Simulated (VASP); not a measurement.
# TaRu (P4/mmm) in VASP: a series of runs, part 2 of 3

VASP 6.6.1. Earlier steps stand in the parts before.

## (4) Single point, r2SCAN (strain -0.015 along x and y, +0.015 along z)

POSCAR reads:

```
TaRu
1.0
    3.1391950000      0.0000000000      0.0000000000
    0.0000000000      3.1391950000      0.0000000000
    0.0000000000      0.0000000000      3.2348050000
Ta Ru
1 1
Direct
    0.5000000000      0.5000000000      0.5000000000
    0.0000000000      0.0000000000      0.0000000000
```

INCAR.step1 reads:

```
PREC = Accurate ; ENCUT = 520
ISMEAR = 0 ; SIGMA = 0.15
LREAL = F ; LASPH = T
NELM = 80 ; NBANDS = 20
GGA = PE ; ALGO = Normal
EDIFF = 1E-4 ; LWAVE = T
LCHARG = F
```

INCAR.step2 reads:

```
PREC = Accurate ; ENCUT = 520
EDIFF = 1E-6 ; ISMEAR = 0
SIGMA = 0.15 ; LREAL = F
LASPH = T ; NELM = 80
ALGO = Normal ; ISIF = 2
LWAVE = F ; LCHARG = F
METAGGA = R2SCAN ; LMIXTAU = T
NBANDS = 20 ; ISTART = 1
```

KPOINTS reads:

```
Automatic mesh
0
Gamma
  16 16 16
```

Potentials or basis: VASP PAW PBE potentials, release 64 (Ta_pv, Ru_pv).

Launch:

```console
> cat potpaw_PBE.64/Ta_pv/POTCAR potpaw_PBE.64/Ru_pv/POTCAR > POTCAR
> cp INCAR.step1 INCAR
> mpirun -np 1 vasp_std > vasp.out
> cp INCAR.step2 INCAR
> mpirun -np 1 vasp_std > vasp.out
```

OUTCAR:

```text
PREC = Accurate
   ENCUT = 520
   EDIFF = 1E-6
   ISMEAR = 0
   LREAL = F
   LASPH = T
   NELM = 80
   ISIF = 2
   METAGGA = R2SCAN
   ISTART = 1

 ion  position               nearest neighbor table
   1  0.500  0.500  0.500-   2 2.75   2 2.75   2 2.75   2 2.75   2 2.75   2 2.75   2 2.75   2 2.75

   2  0.000  0.000  0.000-   1 2.75   1 2.75   1 2.75   1 2.75   1 2.75   1 2.75   1 2.75   1 2.75

  LATTYP: Found a simple tetragonal cell.
 ALAT       =     3.1391950000
 C/A-ratio  =     1.0304568528

  Lattice vectors:

 A1 = (   3.1391950000,   0.0000000000,   0.0000000000)
 A2 = (   0.0000000000,   3.1391950000,   0.0000000000)
 A3 = (   0.0000000000,   0.0000000000,   3.2348050000)

Analysis of symmetry for initial positions (statically):
=====================================================================
 Subroutine PRICEL returns:
 Original cell was already a primitive cell.

 Routine SETGRP: Setting up the symmetry group for a
 simple tetragonal supercell.

 Subroutine GETGRP returns: Found 16 space group operations
 (whereof 16 operations were pure point group operations)
 out of a pool of 16 trial point group operations.

The static configuration has the point symmetry D_4h.

Analysis of symmetry for dynamics (positions and initial velocities):
=====================================================================
 Subroutine PRICEL returns:
 Original cell was already a primitive cell.

 Routine SETGRP: Setting up the symmetry group for a
 simple tetragonal supercell.

 Subroutine GETGRP returns: Found 16 space group operations
 (whereof 16 operations were pure point group operations)
 out of a pool of 16 trial point group operations.

The dynamic configuration has the point symmetry D_4h.

 Subroutine INISYM returns: Found 16 space group operations
 (whereof 16 operations are pure point group operations),
 and found     1 'primitive' translations

----------------------------------------------------------------------------------------

                                     Primitive cell

  volume of cell :      31.8775

  direct lattice vectors                    reciprocal lattice vectors
     3.139195000  0.000000000  0.000000000     0.318553005  0.000000000  0.000000000
     0.000000000  3.139195000  0.000000000     0.000000000  0.318553005  0.000000000
     0.000000000  0.000000000  3.234805000     0.000000000  0.000000000  0.309137645

  length of vectors
     3.139195000  3.139195000  3.234805000     0.318553005  0.318553005  0.309137645

  position of ions in fractional coordinates (direct lattice)
     0.500000000  0.500000000  0.500000000
     0.000000000  0.000000000  0.000000000

  ion indices of the primitive-cell ions
   primitive index   ion index
                 1           1
                 2           2

----------------------------------------------------------------------------------------

 KPOINTS: Automatic mesh

Automatic generation of k-mesh.
 Grid dimensions read from file:
 generate k-points for:   16   16   16

 Generating k-lattice:

  Cartesian coordinates                     Fractional coordinates (reciprocal lattice)
     0.019909563  0.000000000  0.000000000     0.062500000  0.000000000  0.000000000
     0.000000000  0.019909563  0.000000000     0.000000000  0.062500000  0.000000000
     0.000000000  0.000000000  0.019321103     0.000000000  0.000000000  0.062500000

  Length of vectors
     0.019909563  0.019909563  0.019321103

  Shift w.r.t. Gamma in fractional coordinates (k-lattice)
     0.000000000  0.000000000  0.000000000

 Subroutine IBZKPT returns following result:
 ===========================================

 Found    405 irreducible k-points:

 Following reciprocal coordinates:
            Coordinates               Weight
  0.000000  0.000000  0.000000      1.000000
  0.062500  0.000000  0.000000      4.000000
  0.125000  0.000000  0.000000      4.000000
  0.187500  0.000000  0.000000      4.000000
  0.250000  0.000000  0.000000      4.000000
  0.312500  0.000000  0.000000      4.000000
[... 16 lines left out ...]
  0.437500  0.125000  0.000000      8.000000
  0.500000  0.125000  0.000000      4.000000
 [... further k-points ...]
   k-points           NKPTS =    405   k-points in BZ     NKDIM =    405   number of bands    NBANDS=     20
   number of dos      NEDOS =    301   number of ions     NIONS =      2
   total plane-waves  NPLWV =  13824
   dimension x,y,z NGX =    24 NGY =   24 NGZ =   24
   dimension x,y,z NGXF=    48 NGYF=   48 NGZF=   48
   ions per type =               1   1
   NGX,Y,Z   is equivalent  to a cutoff of  12.71, 12.71, 12.33 a.u.
   NGXF,Y,Z  is equivalent  to a cutoff of  25.42, 25.42, 24.67 a.u.
 SYSTEM =  unknown system
   PREC   = accura    normal or accurate (medium, high low for compatibility)
   ISTART =      1    job   : 0-new  1-cont  2-samecut
   ICHARG =      0    charge: 1-file 2-atom 10-const
   ISPIN  =      1    spin polarized calculation?
   LNONCOLLINEAR =      F non collinear calculations
   LSORBIT =      F    spin-orbit coupling
   LASPH  =      T    aspherical Exc in radial PAW
   ENCUT  =  520.0 eV  38.22 Ry    6.18 a.u.   5.84  5.84  6.01*2*pi/ulx,y,z
   NELM   =     80;   NELMIN=  2; NELMDL=  0     # of ELM steps
   EDIFF  = 0.1E-05   stopping-criterion for ELM
   LREAL  =      F    real-space projection
   EDIFFG = 0.1E-04   stopping-criterion for IOM
   NSW    =      0    number of steps for IOM
   IBRION =     -1    ionic relax: 0-MD 1-quasi-New 2-CG
   NFREE  =      0    steps in history (QN), initial steepest desc. (CG)
   ISIF   =      2    stress and relaxation
   ISYM   =      2    0-nonsym 1-usesym 2-fastsym
   POTIM  = 0.5000    time-step for ionic-motion
   TEBEG  =    0.0;   TEEND  =   0.0 temperature during run
   PSTRESS=    0.0 pullay stress
   NELECT =      25.0000    total number of electrons
   NUPDOWN=      -1.0000    fix difference up-down
   EMIN   =  10.00;   EMAX   =-10.00  energy-range for DOS
   EFERMI =   0.00;   METHOD = LEGACY
   ISMEAR =     0;   SIGMA  =   0.15  broadening in eV -4-tet -1-fermi 0-gaus
   EFERMI_NEDOS =   21; number of points for ismear=-14 and -15
   IALGO  =     38    algorithm
   IMIX   =      4    mixing-type and parameters
     AMIX     =   0.40;   BMIX     =  1.00
     AMIX_MAG =   1.60;   BMIX_MAG =  1.00
  volume/ion in A,a.u.               =      15.94       107.56
  Fermi-wavevector in a.u.,A,eV,Ry     =   1.509709  2.852936 31.010692  2.279222
  Thomas-Fermi vector in A             =   2.619995
   LORBIT       =      0    0 simple, 1 ext, 2 COOP (PROOUT), +10 PAW based schemes
   METAGGA = R2SCAN    functional components
   LHFCALC =     F    Hartree Fock is set to
   AEXX    =    0.0000 exact exchange contribution
   IVDW    =     0    specifies the selected vdW correction
   LEPSILON=     F    determine dielectric tensor
   LRPA    =     F    only Hartree local field effects (RPA)
 non-spin polarized calculation
 Gauss-broadening in eV      SIGMA  =   0.15
  energy-cutoff  :      520.00
  volume of cell :       31.88
 maximum number of plane-waves:       884
 NGX is ok and might be reduce to    24
   NGX = 11   NGY = 11   NGZ = 13

 number of electron      24.9999998 magnetization

 Free energy of the ion-electron system (eV)
  ---------------------------------------------------
  ext. energy  EPLUGINS =         0.00000000
  ---------------------------------------------------
  free energy    TOTEN  =       -74.65538418 eV

  energy without entropy =      -74.62576088  energy(sigma->0) =      -74.64057253

 E-fermi :   9.4632     XC(G=0): -14.4334

 val. band max:        9.4611605384   @ k =   0.5000   0.4375   0.3750
 cond. band min:       9.4699347449   @ k =   0.4375   0.2500   0.0625
 fundamental gap:      0.0087742066
 Fermi energy:         9.4632173341

 k-point     1 :       0.0000    0.0000    0.0000
  band No.  band energies     occupation
      1     -35.2023      2.00000
      2     -35.2023      2.00000
      3     -35.1856      2.00000
      4     -26.9136      2.00000
      5     -26.8757      2.00000
      6     -26.8757      2.00000
[... 12 lines left out ...]
     19      18.1189      0.00000
     20      18.1189      0.00000

 k-point     2 :       0.0625    0.0000    0.0000
  band No.  band energies     occupation
      1     -35.2070      2.00000
      2     -35.2015      2.00000
      3     -35.1846      2.00000
      4     -26.9137      2.00000
      5     -26.8910      2.00000
      6     -26.8756      2.00000
[... 498 lines left out ...]
 k-point    24 :       0.5000    0.1250    0.0000
  band No.  band energies     occupation
      1     -35.3248      2.00000
      2     -35.2035      2.00000
      3     -35.1595      2.00000
      4     -27.2497      2.00000
      5     -26.9166      2.00000
      6     -26.9087      2.00000
[... 12 lines left out ...]
     19      17.8589      0.00000
     20      19.4929      0.00000

 [... further k-points ...]
[... 5 lines left out ...]
  --------------------------------------------------------------------------------------
  -------------------------------------------------------------------------------------
  Total       -1.0085884     -1.0085884      0.3120776      0.0000000      0.0000000     -0.0000000
  in kB      -50.6920484    -50.6920484     15.6851437      0.0000000      0.0000000     -0.0000000
  external PRESSURE =     -28.5663177 kB  Pullay stress =       0.0000000 kB

 VOLUME and BASIS-vectors are now :
 -----------------------------------------------------------------------------
  energy-cutoff  :      520.00
  volume of cell :       31.88
      direct lattice vectors                 reciprocal lattice vectors
     3.139195000  0.000000000  0.000000000     0.318553005  0.000000000  0.000000000
     0.000000000  3.139195000  0.000000000     0.000000000  0.318553005  0.000000000
     0.000000000  0.000000000  3.234805000     0.000000000  0.000000000  0.309137645

 POSITION                                       TOTAL-FORCE (eV/Angst)
 -----------------------------------------------------------------------------------
      1.56960      1.56960      1.61740         0.000000      0.000000      0.000000
      0.00000      0.00000      0.00000         0.000000      0.000000      0.000000
 -----------------------------------------------------------------------------------
    total drift:                                0.000000      0.000000     -0.000000

  FREE ENERGIE OF THE ION-ELECTRON SYSTEM (eV)
  ---------------------------------------------------
  free  energy   TOTEN  =       -74.6553841821 eV

  energy  without entropy=      -74.6257608756  energy(sigma->0) =      -74.64057253
```

OSZICAR.step1:

```text
N       E                     dE             d eps       ncg     rms          rms(c)
DAV:   1     0.228854867412E+03    0.22885E+03   -0.14202E+04 16208   0.129E+03
DAV:   2    -0.171175664689E+02   -0.24597E+03   -0.24069E+03 17580   0.396E+02
DAV:   3    -0.227167106740E+02   -0.55991E+01   -0.55364E+01 19076   0.614E+01
DAV:   4    -0.227583119414E+02   -0.41601E-01   -0.41528E-01 19208   0.535E+00
DAV:   5    -0.227589718639E+02   -0.65992E-03   -0.65971E-03 19620   0.594E-01    0.175E+01
DAV:   6    -0.218365908953E+02    0.92238E+00   -0.13754E+00 18508   0.107E+01    0.728E+00
DAV:   7    -0.217296646719E+02    0.10693E+00   -0.12539E+00 18104   0.625E+00    0.307E+00
DAV:   8    -0.216191240607E+02    0.11054E+00   -0.60245E-01 18248   0.438E+00    0.670E-01
DAV:   9    -0.216158831535E+02    0.32409E-02   -0.10670E-02 18904   0.810E-01    0.229E-01
DAV:  10    -0.216158363694E+02    0.46784E-04   -0.34712E-04 19260   0.169E-01
   1 F= -.21615836E+02 E0= -.21600016E+02  d E =-.316407E-01
```

Wall time 4.1 min (1 thread of Intel Xeon Platinum 8488C (Sapphire Rapids), shared host); peak memory 0.36 GiB.

Results:

- Free energy: -74.6554 eV
- Pressure: -2.9 GPa
- Band gap on the k mesh: zero (an odd number of electrons rules out a gap without spin polarisation)

Caveat: the cell differs from its parent crystal (strain -0.015 along x and y, +0.015 along z); the stress differs along the axes, from -5 to 2 GPa; the PAW data sets were made with another functional, which shifts forces and pressure a little; spin-orbit coupling is left out, which moves the levels of the heavy elements.

## (5) Single point, r2SCAN (strain -0.015 along x and y, +0.030 along z)

POSCAR, as its differences from that of step 4:

```diff
@@ -4,3 +4,3 @@
     0.0000000000      3.1391950000      0.0000000000
-    0.0000000000      0.0000000000      3.2348050000
+    0.0000000000      0.0000000000      3.2826100000
 Ta Ru
```

INCAR.step1 reads:

```
  ALGO = Normal
  EDIFF = 1E-4
  ENCUT = 520
  GGA = PE
  ISMEAR = 0
  LASPH = True
  LCHARG = False
  LREAL = False
  LWAVE = True
  NBANDS = 20
  NELM = 100
  PREC = Accurate
  SIGMA = 0.15
```

INCAR.step2 reads:

```
  ALGO = Normal
  EDIFF = 1E-7
  ENCUT = 520
  ISIF = 2
  ISMEAR = 0
  ISTART = 1
  LASPH = True
  LCHARG = False
  LMIXTAU = True
  LREAL = False
  LWAVE = False
  METAGGA = R2SCAN
  NBANDS = 20
  NELM = 100
  PREC = Accurate
  SIGMA = 0.15
```

KPOINTS reads:

```
k-points
0
Gamma
  16 16 16
```

Potentials or basis: VASP PAW PBE potentials, release 64 (Ta_pv, Ru_pv).

Launch:

```console
> cat potpaw_PBE.64/Ta_pv/POTCAR potpaw_PBE.64/Ru_pv/POTCAR > POTCAR
> cp INCAR.step1 INCAR
> mpirun -np 1 vasp_std > vasp.out
> cp INCAR.step2 INCAR
> mpirun -np 1 vasp_std > vasp.out
```

OUTCAR:

```text
EDIFF = 1E-7
   ENCUT = 520
   ISIF = 2
   ISMEAR = 0
   ISTART = 1
   LASPH = True
   LREAL = False
   METAGGA = R2SCAN
   NELM = 100
   PREC = Accurate

 ion  position               nearest neighbor table
   1  0.500  0.500  0.500-   2 2.76   2 2.76   2 2.76   2 2.76   2 2.76   2 2.76   2 2.76   2 2.76

   2  0.000  0.000  0.000-   1 2.76   1 2.76   1 2.76   1 2.76   1 2.76   1 2.76   1 2.76   1 2.76

  LATTYP: Found a simple tetragonal cell.
 ALAT       =     3.1391950000
 C/A-ratio  =     1.0456852792

  Lattice vectors:

 A1 = (   3.1391950000,   0.0000000000,   0.0000000000)
 A2 = (   0.0000000000,   3.1391950000,   0.0000000000)
 A3 = (   0.0000000000,   0.0000000000,   3.2826100000)

Analysis of symmetry for initial positions (statically):
=====================================================================
 Subroutine PRICEL returns:
 Original cell was already a primitive cell.

 Routine SETGRP: Setting up the symmetry group for a
 simple tetragonal supercell.

 Subroutine GETGRP returns: Found 16 space group operations
 (whereof 16 operations were pure point group operations)
 out of a pool of 16 trial point group operations.

[... 156 lines left out ...]
  ---------------------------------------------------
  ext. energy  EPLUGINS =         0.00000000
  ---------------------------------------------------
  free energy    TOTEN  =       -74.65594919 eV

  energy without entropy =      -74.62922755  energy(sigma->0) =      -74.64258837

 E-fermi :   9.2357     XC(G=0): -14.3414

 val. band max:        9.2324580311   @ k =   0.0625   0.0000   0.1875
 cond. band min:       9.2361000187   @ k =   0.2500   0.1875   0.4375
 fundamental gap:      0.0036419876
 Fermi energy:         9.2356577907

 k-point     1 :       0.0000    0.0000    0.0000
  band No.  band energies     occupation
      1     -35.3681      2.00000
      2     -35.3681      2.00000
      3     -35.3439      2.00000
      4     -27.1532      2.00000
      5     -27.0972      2.00000
      6     -27.0972      2.00000
[... 541 lines left out ...]
     19      17.6628      0.00000
     20      19.2482      0.00000

 [... further k-points ...]
[... 5 lines left out ...]
  --------------------------------------------------------------------------------------
  -------------------------------------------------------------------------------------
  Total       -1.8246809     -1.8246809     -0.2917026      0.0000000     -0.0000000     -0.0000000
  in kB      -90.3736112    -90.3736112    -14.4475760      0.0000000     -0.0000000     -0.0000000
  external PRESSURE =     -65.0649328 kB  Pullay stress =       0.0000000 kB

 VOLUME and BASIS-vectors are now :
 -----------------------------------------------------------------------------
  energy-cutoff  :      520.00
  volume of cell :       32.35
      direct lattice vectors                 reciprocal lattice vectors
     3.139195000  0.000000000  0.000000000     0.318553005  0.000000000  0.000000000
     0.000000000  3.139195000  0.000000000     0.000000000  0.318553005  0.000000000
     0.000000000  0.000000000  3.282610000     0.000000000  0.000000000  0.304635641

 POSITION                                       TOTAL-FORCE (eV/Angst)
 -----------------------------------------------------------------------------------
      1.56960      1.56960      1.64131         0.000000      0.000000      0.000000
      0.00000      0.00000      0.00000         0.000000      0.000000      0.000000
 -----------------------------------------------------------------------------------
    total drift:                                0.000000      0.000000     -0.000000

  FREE ENERGIE OF THE ION-ELECTRON SYSTEM (eV)
  ---------------------------------------------------
  free  energy   TOTEN  =       -74.6559491897 eV

  energy  without entropy=      -74.6292275461  energy(sigma->0) =      -74.64258837
```

OUTCAR.step1:

```text
EDIFF = 1E-4
   ENCUT = 520
   GGA = PE
   ISMEAR = 0
   LASPH = True
[... 775 lines left out ...]
 -----------------------------------------------------------------------------------
      1.56960      1.56960      1.64131         0.000000      0.000000      0.000000
      0.00000      0.00000      0.00000         0.000000      0.000000      0.000000
 -----------------------------------------------------------------------------------
    total drift:                                0.000000      0.000000     -0.000000

  FREE ENERGIE OF THE ION-ELECTRON SYSTEM (eV)
  ---------------------------------------------------
  free  energy   TOTEN  =       -21.6247849027 eV

  energy  without entropy=      -21.5957547023  energy(sigma->0) =      -21.61026980
```

It took 4.7 min on 1 thread of Intel Xeon Platinum 8488C (Sapphire Rapids), shared host; peak memory 0.36 GiB.

What came out:

```yaml
Free_energy: -74.6559 eV
Pressure: -6.5 GPa
Band_gap_on_the_k_mesh: zero (an odd number of electrons rules out a gap without spin polarisation)
```

Stress tensor (GPa, compression positive):
```
-9.04  0.00  0.00
 0.00 -9.04  0.00
 0.00  0.00 -1.44
```

Caveat: the cell differs from its parent crystal (strain -0.015 along x and y, +0.030 along z); the stress differs along the axes, from -9 to -1 GPa; the PAW data sets were made with another functional, which shifts forces and pressure a little; spin-orbit coupling is left out, which moves the levels of the heavy elements.

(Part 2 of 3 ends here.)
